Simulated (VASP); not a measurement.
# Tl4CO in VASP: further runs

The runs below take Tl4CO through single point, with PBEsol.

Everything below comes from runs of VASP 6.6.1. Logs are shortened: lines on timing, memory, paths and dates and some standing lists are left out, and cuts for length are marked.

## Step 1: The cell of the first run

The cell holds a slab with vacuum, 6 atoms: a = 3.526 Å, b = 3.526 Å, c = 28.149 Å, α = 90.00°, β = 90.00°, γ = 120.00°.

## Step 2: Single point, PBEsol

Input file INCAR:

```
PREC = Accurate
ENCUT = 520
EDIFF = 1E-7
ISMEAR = 0
SIGMA = 0.1
LREAL = False
LASPH = True
NELM = 60
ALGO = Normal
ISIF = 2
LWAVE = False
LCHARG = False
LDIPOL = True
IDIPOL = 3
DIPOL = 0.5 0.5 0.536
GGA = PS
NBANDS = 40
```

Input file KPOINTS:

```
regular mesh
0
Gamma
  9 9 1
```

Input file POSCAR:

```
Tl4CO
1.0
    3.5261229966      0.0000000000      0.0000000000
   -1.7630614983      3.0537120919      0.0000000000
    0.0000000000      0.0000000000     28.1494183693
Tl C O
4 1 1
Direct
    0.6666666667      0.3333333333      0.3019600579
    0.3333333333      0.6666666667      0.3966857377
    0.6666666667      0.3333333333      0.4886574660
    0.3333333333      0.6666666667      0.5852915517
    0.3333333333      0.6666666667      0.7006943334
    0.3333333333      0.6666666667      0.7410601356
```

Potentials or basis: VASP PAW PBE potentials, release 64 (Tl_d, C, O).

The run is started by

```console
cat potpaw_PBE.64/Tl_d/POTCAR potpaw_PBE.64/C/POTCAR potpaw_PBE.64/O/POTCAR > POTCAR
mpirun -np 1 vasp_std > vasp.out
```

OUTCAR:

```text
PREC = Accurate
   ENCUT = 520
   EDIFF = 1E-7
   ISMEAR = 0
   LREAL = False
   LASPH = True
   NELM = 60
   ISIF = 2
   GGA = PS

 ion  position               nearest neighbor table
   1  0.667  0.333  0.302-   2 3.35   2 3.35   2 3.35
   2  0.333  0.667  0.397-   3 3.29   3 3.29   3 3.29   1 3.35   1 3.35   1 3.35
   3  0.667  0.333  0.489-   2 3.29   2 3.29   2 3.29   4 3.40   4 3.40   4 3.40
   4  0.333  0.667  0.585-   3 3.40   3 3.40   3 3.40
   5  0.333  0.667  0.701-   6 1.14
   6  0.333  0.667  0.741-   5 1.14

  LATTYP: Found a hexagonal cell.
 ALAT       =     3.5261229966
 C/A-ratio  =     7.9831073381

  Lattice vectors:

 A1 = (   3.5261229966,   0.0000000000,   0.0000000000)
 A2 = (  -1.7630614983,   3.0537120919,   0.0000000000)
 A3 = (   0.0000000000,   0.0000000000,  28.1494183693)

Analysis of symmetry for initial positions (statically):
=====================================================================
 Subroutine PRICEL returns:
 Original cell was already a primitive cell.

 Routine SETGRP: Setting up the symmetry group for a
 hexagonal supercell.

 Subroutine GETGRP returns: Found  6 space group operations
 (whereof  6 operations were pure point group operations)
 out of a pool of 24 trial point group operations.

The static configuration has the point symmetry C_3v.

Analysis of symmetry for dynamics (positions and initial velocities):
=====================================================================
 Subroutine PRICEL returns:
 Original cell was already a primitive cell.

 Routine SETGRP: Setting up the symmetry group for a
 hexagonal supercell.

 Subroutine GETGRP returns: Found  6 space group operations
 (whereof  6 operations were pure point group operations)
 out of a pool of 24 trial point group operations.

The dynamic configuration has the point symmetry C_3v.

 Subroutine INISYM returns: Found  6 space group operations
 (whereof  6 operations are pure point group operations),
 and found     1 'primitive' translations

----------------------------------------------------------------------------------------

                                     Primitive cell

  volume of cell :     303.1063

  direct lattice vectors                    reciprocal lattice vectors
     3.526122997  0.000000000  0.000000000     0.283597595  0.163735148  0.000000000
    -1.763061498  3.053712092  0.000000000     0.000000000  0.327470295  0.000000000
     0.000000000  0.000000000 28.149418369     0.000000000  0.000000000  0.035524713

  length of vectors
     3.526122997  3.526122997 28.149418369     0.327470295  0.327470295  0.035524713

  position of ions in fractional coordinates (direct lattice)
     0.666666667  0.333333333  0.301960058
     0.333333333  0.666666667  0.396685738
     0.666666667  0.333333333  0.488657466
     0.333333333  0.666666667  0.585291552
     0.333333333  0.666666667  0.700694333
     0.333333333  0.666666667  0.741060136

  ion indices of the primitive-cell ions
   primitive index   ion index
                 1           1
                 2           2
                 3           3
                 4           4
                 5           5
                 6           6

----------------------------------------------------------------------------------------

 KPOINTS: regular mesh

Automatic generation of k-mesh.
 Grid dimensions read from file:
 generate k-points for:    9    9    1

 Generating k-lattice:

  Cartesian coordinates                     Fractional coordinates (reciprocal lattice)
     0.031510844  0.018192794  0.000000000     0.111111111  0.000000000  0.000000000
     0.000000000  0.036385588  0.000000000     0.000000000  0.111111111  0.000000000
     0.000000000  0.000000000  0.035524713     0.000000000  0.000000000  1.000000000

  Length of vectors
     0.036385588  0.036385588  0.035524713

  Shift w.r.t. Gamma in fractional coordinates (k-lattice)
     0.000000000  0.000000000  0.000000000

 Subroutine IBZKPT returns following result:
 ===========================================

 Found     12 irreducible k-points:

 Following reciprocal coordinates:
            Coordinates               Weight
  0.000000  0.000000  0.000000      1.000000
  0.111111 -0.000000  0.000000      6.000000
  0.222222 -0.000000  0.000000      6.000000
  0.333333  0.000000  0.000000      6.000000
  0.444444 -0.000000  0.000000      6.000000
  0.111111  0.111111  0.000000      6.000000
  0.222222  0.111111  0.000000     12.000000
  0.333333  0.111111  0.000000     12.000000
  0.444444  0.111111  0.000000      6.000000
  0.222222  0.222222  0.000000      6.000000
  0.333333  0.222222  0.000000     12.000000
  0.333333  0.333333  0.000000      2.000000
   k-points           NKPTS =     12   k-points in BZ     NKDIM =     12   number of bands    NBANDS=     40
   number of dos      NEDOS =    301   number of ions     NIONS =      6
   total plane-waves  NPLWV = 164640
   dimension x,y,z NGX =    28 NGY =   28 NGZ =  210
   dimension x,y,z NGXF=    56 NGYF=   56 NGZF=  420
   ions per type =               4   1   1
   NGX,Y,Z   is equivalent  to a cutoff of  13.20, 13.20, 12.40 a.u.
   NGXF,Y,Z  is equivalent  to a cutoff of  26.40, 26.40, 24.80 a.u.
 SYSTEM =  unknown system
   PREC   = accura    normal or accurate (medium, high low for compatibility)
   ISTART =      0    job   : 0-new  1-cont  2-samecut
   ICHARG =      2    charge: 1-file 2-atom 10-const
   ISPIN  =      1    spin polarized calculation?
   LNONCOLLINEAR =      F non collinear calculations
   LSORBIT =      F    spin-orbit coupling
   LASPH  =      T    aspherical Exc in radial PAW
   ENCUT  =  520.0 eV  38.22 Ry    6.18 a.u.   6.56  6.56 52.34*2*pi/ulx,y,z
   NELM   =     60;   NELMIN=  2; NELMDL= -5     # of ELM steps
   EDIFF  = 0.1E-06   stopping-criterion for ELM
   LREAL  =      F    real-space projection
   EDIFFG = 0.1E-05   stopping-criterion for IOM
   NSW    =      0    number of steps for IOM
   IBRION =     -1    ionic relax: 0-MD 1-quasi-New 2-CG
   NFREE  =      0    steps in history (QN), initial steepest desc. (CG)
   ISIF   =      2    stress and relaxation
   ISYM   =      2    0-nonsym 1-usesym 2-fastsym
   POTIM  = 0.5000    time-step for ionic-motion
   TEBEG  =    0.0;   TEEND  =   0.0 temperature during run
   PSTRESS=    0.0 pullay stress
   NELECT =      62.0000    total number of electrons
   NUPDOWN=      -1.0000    fix difference up-down
   EMIN   =  10.00;   EMAX   =-10.00  energy-range for DOS
   EFERMI =   0.00;   METHOD = LEGACY
   ISMEAR =     0;   SIGMA  =   0.10  broadening in eV -4-tet -1-fermi 0-gaus
   EFERMI_NEDOS =   21; number of points for ismear=-14 and -15
   IALGO  =     38    algorithm
   IMIX   =      4    mixing-type and parameters
     AMIX     =   0.40;   BMIX     =  1.00
     AMIX_MAG =   1.60;   BMIX_MAG =  1.00
  volume/ion in A,a.u.               =      50.52       340.91
  Fermi-wavevector in a.u.,A,eV,Ry     =   0.964585  1.822801 12.659184  0.930424
  Thomas-Fermi vector in A             =   2.094229
   LORBIT       =      0    0 simple, 1 ext, 2 COOP (PROOUT), +10 PAW based schemes
   GGA     = PS    functional components
   LHFCALC =     F    Hartree Fock is set to
   AEXX    =    0.0000 exact exchange contribution
   IVDW    =     0    specifies the selected vdW correction
   LEPSILON=     F    determine dielectric tensor
   LRPA    =     F    only Hartree local field effects (RPA)
 non-spin polarized calculation
 Gauss-broadening in eV      SIGMA  =   0.10
  energy-cutoff  :      520.00
  volume of cell :      303.11
 maximum number of plane-waves:      8253
 NGX is ok and might be reduce to    28
   NGX = 13   NGY = 13   NGZ =105

 dipolmoment           0.000000      0.000000     -0.004150 electrons x Angstroem

 number of electron      61.9999997 magnetization

 dipolmoment           0.000000      0.000000      0.009774 electrons x Angstroem

 Free energy of the ion-electron system (eV)
  ---------------------------------------------------
  ext. energy  EPLUGINS =         0.00000000
  ---------------------------------------------------
  free energy    TOTEN  =       -25.21156578 eV

  energy without entropy =      -25.19645776  energy(sigma->0) =      -25.20401177

 E-fermi :   0.6382     XC(G=0):  -5.3006

 val. band max:        0.5608258532   @ k =   0.2222   0.2222   0.0000
 cond. band min:       0.6579447512   @ k =   0.3333   0.1111   0.0000
 fundamental gap:      0.0971188980
 Fermi energy:         0.6381637492

 k-point     1 :       0.0000    0.0000    0.0000
  band No.  band energies     occupation
      1     -25.2048      2.00000
      2     -11.0895      2.00000
      3     -11.0003      2.00000
      4     -10.9253      2.00000
      5     -10.9253      2.00000
      6     -10.9173      2.00000
[... 32 lines left out ...]
     39       6.7818      0.00000
     40       7.7164      0.00000

 k-point     2 :       0.1111   -0.0000    0.0000
  band No.  band energies     occupation
      1     -25.1965      2.00000
      2     -11.0655      2.00000
      3     -10.9909      2.00000
      4     -10.9411      2.00000
      5     -10.9122      2.00000
      6     -10.8986      2.00000
[... 32 lines left out ...]
     39       6.1403      0.00000
     40       6.8564      0.00000

 k-point     3 :       0.2222   -0.0000    0.0000
  band No.  band energies     occupation
      1     -25.1755      2.00000
      2     -11.0862      2.00000
      3     -11.0309      2.00000
      4     -10.9768      2.00000
      5     -10.9214      2.00000
      6     -10.9094      2.00000
[... 32 lines left out ...]
     39       5.5641      0.00000
     40       5.9003      0.00000

 k-point     4 :       0.3333    0.0000    0.0000
  band No.  band energies     occupation
      1     -25.1515      2.00000
      2     -11.1522      2.00000
      3     -11.0920      2.00000
      4     -11.0505      2.00000
      5     -11.0023      2.00000
      6     -10.9568      2.00000
[... 32 lines left out ...]
     39       5.5455      0.00000
     40       5.7920      0.00000

 k-point     5 :       0.4444   -0.0000    0.0000
  band No.  band energies     occupation
      1     -25.1357      2.00000
      2     -11.1959      2.00000
      3     -11.1324      2.00000
      4     -11.1050      2.00000
      5     -11.0713      2.00000
      6     -10.9886      2.00000
[... 32 lines left out ...]
     39       5.4598      0.00000
     40       5.6612      0.00000

 k-point     6 :       0.1111    0.1111    0.0000
  band No.  band energies     occupation
      1     -25.1819      2.00000
      2     -11.0472      2.00000
      3     -11.0010      2.00000
      4     -10.9603      2.00000
      5     -10.9366      2.00000
      6     -10.8910      2.00000
[... 32 lines left out ...]
     39       5.4128      0.00000
     40       5.5835      0.00000

 k-point     7 :       0.2222    0.1111    0.0000
  band No.  band energies     occupation
      1     -25.1594      2.00000
      2     -11.0827      2.00000
      3     -11.0471      2.00000
      4     -11.0030      2.00000
      5     -10.9496      2.00000
      6     -10.9363      2.00000
[... 32 lines left out ...]
     39       5.2668      0.00000
     40       5.4405      0.00000

 k-point     8 :       0.3333    0.1111    0.0000
  band No.  band energies     occupation
      1     -25.1394      2.00000
      2     -11.1337      2.00000
      3     -11.1054      2.00000
      4     -11.0656      2.00000
      5     -11.0064      2.00000
      6     -10.9628      2.00000
[... 32 lines left out ...]
     39       4.4381      0.00000
     40       5.2736      0.00000

 k-point     9 :       0.4444    0.1111    0.0000
  band No.  band energies     occupation
      1     -25.1315      2.00000
      2     -11.1530      2.00000
      3     -11.1322      2.00000
      4     -11.0933      2.00000
      5     -11.0309      2.00000
      6     -10.9793      2.00000
[... 32 lines left out ...]
     39       4.6951      0.00000
     40       4.8976      0.00000

 k-point    10 :       0.2222    0.2222    0.0000
  band No.  band energies     occupation
      1     -25.1409      2.00000
      2     -11.0780      2.00000
      3     -11.0635      2.00000
      4     -11.0073      2.00000
      5     -10.9766      2.00000
      6     -10.9685      2.00000
[... 32 lines left out ...]
     39       4.2041      0.00000
     40       4.3614      0.00000

 k-point    11 :       0.3333    0.2222    0.0000
  band No.  band energies     occupation
      1     -25.1289      2.00000
      2     -11.1220      2.00000
      3     -11.0619      2.00000
      4     -11.0370      2.00000
      5     -10.9837      2.00000
      6     -10.9275      2.00000
[... 32 lines left out ...]
     39       3.4286      0.00000
     40       4.4408      0.00000

 k-point    12 :       0.3333    0.3333    0.0000
  band No.  band energies     occupation
      1     -25.1247      2.00000
      2     -11.1329      2.00000
      3     -11.0366      2.00000
      4     -11.0240      2.00000
      5     -10.9129      2.00000
      6     -10.9114      2.00000
[... 32 lines left out ...]
     39       3.0398      0.00000
     40       4.3964      0.00000

------------------------ aborting loop because EDIFF is reached ----------------------------------------

 vacuum level on the upper side and lower side of the slab       (xc-potential included)         0.071        -0.092

  FORCE on cell =-STRESS in cart. coord.  units (eV):
  Direction    XX          YY          ZZ          XY          YZ          ZX
  --------------------------------------------------------------------------------------
  -------------------------------------------------------------------------------------
  Total       -1.0665069     -1.0665069      1.0104935      0.0000000      0.0000000      0.0000000
  in kB       -5.6374053     -5.6374053      5.3413268      0.0000000      0.0000000      0.0000000
  external PRESSURE =      -1.9778280 kB  Pullay stress =       0.0000000 kB

 VOLUME and BASIS-vectors are now :
 -----------------------------------------------------------------------------
  energy-cutoff  :      520.00
  volume of cell :      303.11
      direct lattice vectors                 reciprocal lattice vectors
     3.526122997  0.000000000  0.000000000     0.283597595  0.163735148  0.000000000
    -1.763061498  3.053712092  0.000000000     0.000000000  0.327470295  0.000000000
     0.000000000  0.000000000 28.149418369     0.000000000  0.000000000  0.035524713

 POSITION                                       TOTAL-FORCE (eV/Angst)
 -----------------------------------------------------------------------------------
      1.76306      1.01790      8.50000        -0.000000     -0.000000      0.018469
     -0.00000      2.03581     11.16647         0.000000      0.000000     -0.037519
      1.76306      1.01790     13.75542        -0.000000      0.000000      0.016736
     -0.00000      2.03581     16.47562        -0.000000      0.000000      0.001342
     -0.00000      2.03581     19.72414         0.000000      0.000000     -0.991940
     -0.00000      2.03581     20.86041         0.000000     -0.000000      0.992912
 -----------------------------------------------------------------------------------
    total drift:                                0.000000     -0.000000      0.001821

  FREE ENERGIE OF THE ION-ELECTRON SYSTEM (eV)
  ---------------------------------------------------
  free  energy   TOTEN  =       -25.2115657778 eV

  energy  without entropy=      -25.1964577571  energy(sigma->0) =      -25.20401177

 vacuum level on the upper side and lower side of the slab         4.508         4.315
```

It took 5.9 min on 1 thread of Intel Xeon Platinum 8259CL at 2.50GHz (Skylake/Cascade Lake), shared host; peak memory 0.47 GiB.

What came out:

| Quantity | Value |
| --- | --- |
| Free energy | -25.2116 eV |
| Largest force | 0.993 eV/Å |
| Band gap on the k mesh | zero (bands 31 and 32 overlap by 2.10 eV) |

Forces on the atoms (eV/Å):
```
Tl   0.000  0.000  0.018
Tl   0.000  0.000 -0.038
Tl   0.000  0.000  0.017
Tl   0.000  0.000  0.001
C    0.000  0.000 -0.992
O    0.000  0.000  0.993
```

Caveat: the PAW data sets were made with another functional, which shifts forces and pressure a little; spin-orbit coupling is left out, which moves the levels of the heavy elements.

## Step 3: Single point, PBEsol

Input file INCAR:

```
  PREC = Accurate
  ENCUT = 520
  EDIFF = 1E-6
  ISMEAR = 0
  SIGMA = 0.1
  LREAL = False
  LASPH = True
  NELM = 80
  ALGO = Normal
  ISIF = 2
  LWAVE = False
  LCHARG = True
  LDIPOL = True
  IDIPOL = 3
  DIPOL = 0.5 0.5 0.526
  GGA = PS
  LELF = True
  LVHAR = True
  LVACPOTAV = True
  NBANDS = 40
```

KPOINTS is that of step 2.

Input file POSCAR:

```
Tl4CO
1.0
    3.5261229966      0.0000000000      0.0000000000
   -1.7630614983      3.0537120919      0.0000000000
    0.0000000000      0.0000000000     28.1494183693
Tl C O
4 1 1
Direct
    0.6666666667      0.3333333333      0.3019600579
    0.3333333333      0.6666666667      0.3966857377
    0.6666666667      0.3333333333      0.4896819711
    0.3333333333      0.6666666667      0.5854932427
    0.0000000000      0.0000000000      0.6710093779
    0.0000000000      0.0000000000      0.7115552282
```

Potentials or basis: VASP PAW PBE potentials, release 64 (Tl_d, C, O).

The run is started by

```console
cat potpaw_PBE.64/Tl_d/POTCAR potpaw_PBE.64/C/POTCAR potpaw_PBE.64/O/POTCAR > POTCAR
mpirun -np 1 vasp_std > vasp.out
```

Wall time 5.3 min (1 thread of Intel Xeon Platinum 8259CL at 2.50GHz (Skylake/Cascade Lake), shared host); peak memory 0.48 GiB.

The run converged. Its results:

```
Free energy            : -25.2523 eV
Largest force          : 0.950 eV/Å
Band gap on the k mesh : zero (bands 31 and 32 overlap by 2.21 eV)
```

Forces in eV/Å, atoms in the order of the input:
```
Tl   0.000  0.000 -0.054
Tl   0.000  0.000  0.058
Tl   0.000  0.000 -0.004
Tl   0.000  0.000  0.001
C    0.000  0.000 -0.950
O    0.000  0.000  0.949
```

Levels at points of the mesh, in eV from the Fermi level:
| k point | band 27 | band 28 | band 29 | band 30 | band 31 | band 32 | band 33 | band 34 | band 35 | band 36 |
| --- | --- | --- | --- | --- | --- | --- | --- | --- | --- | --- |
| (0.00, 0.00, 0.00) | -7.28 | -6.32 | -4.78 | -1.39 | 1.23 | 2.68 | 2.68 | 3.46 | 4.10 | 4.43 |

Caveat: the PAW data sets were made with another functional, which shifts forces and pressure a little; spin-orbit coupling is left out, which moves the levels of the heavy elements.

The gap in the log of VASP goes by the Fermi energy; the results here count the filled bands.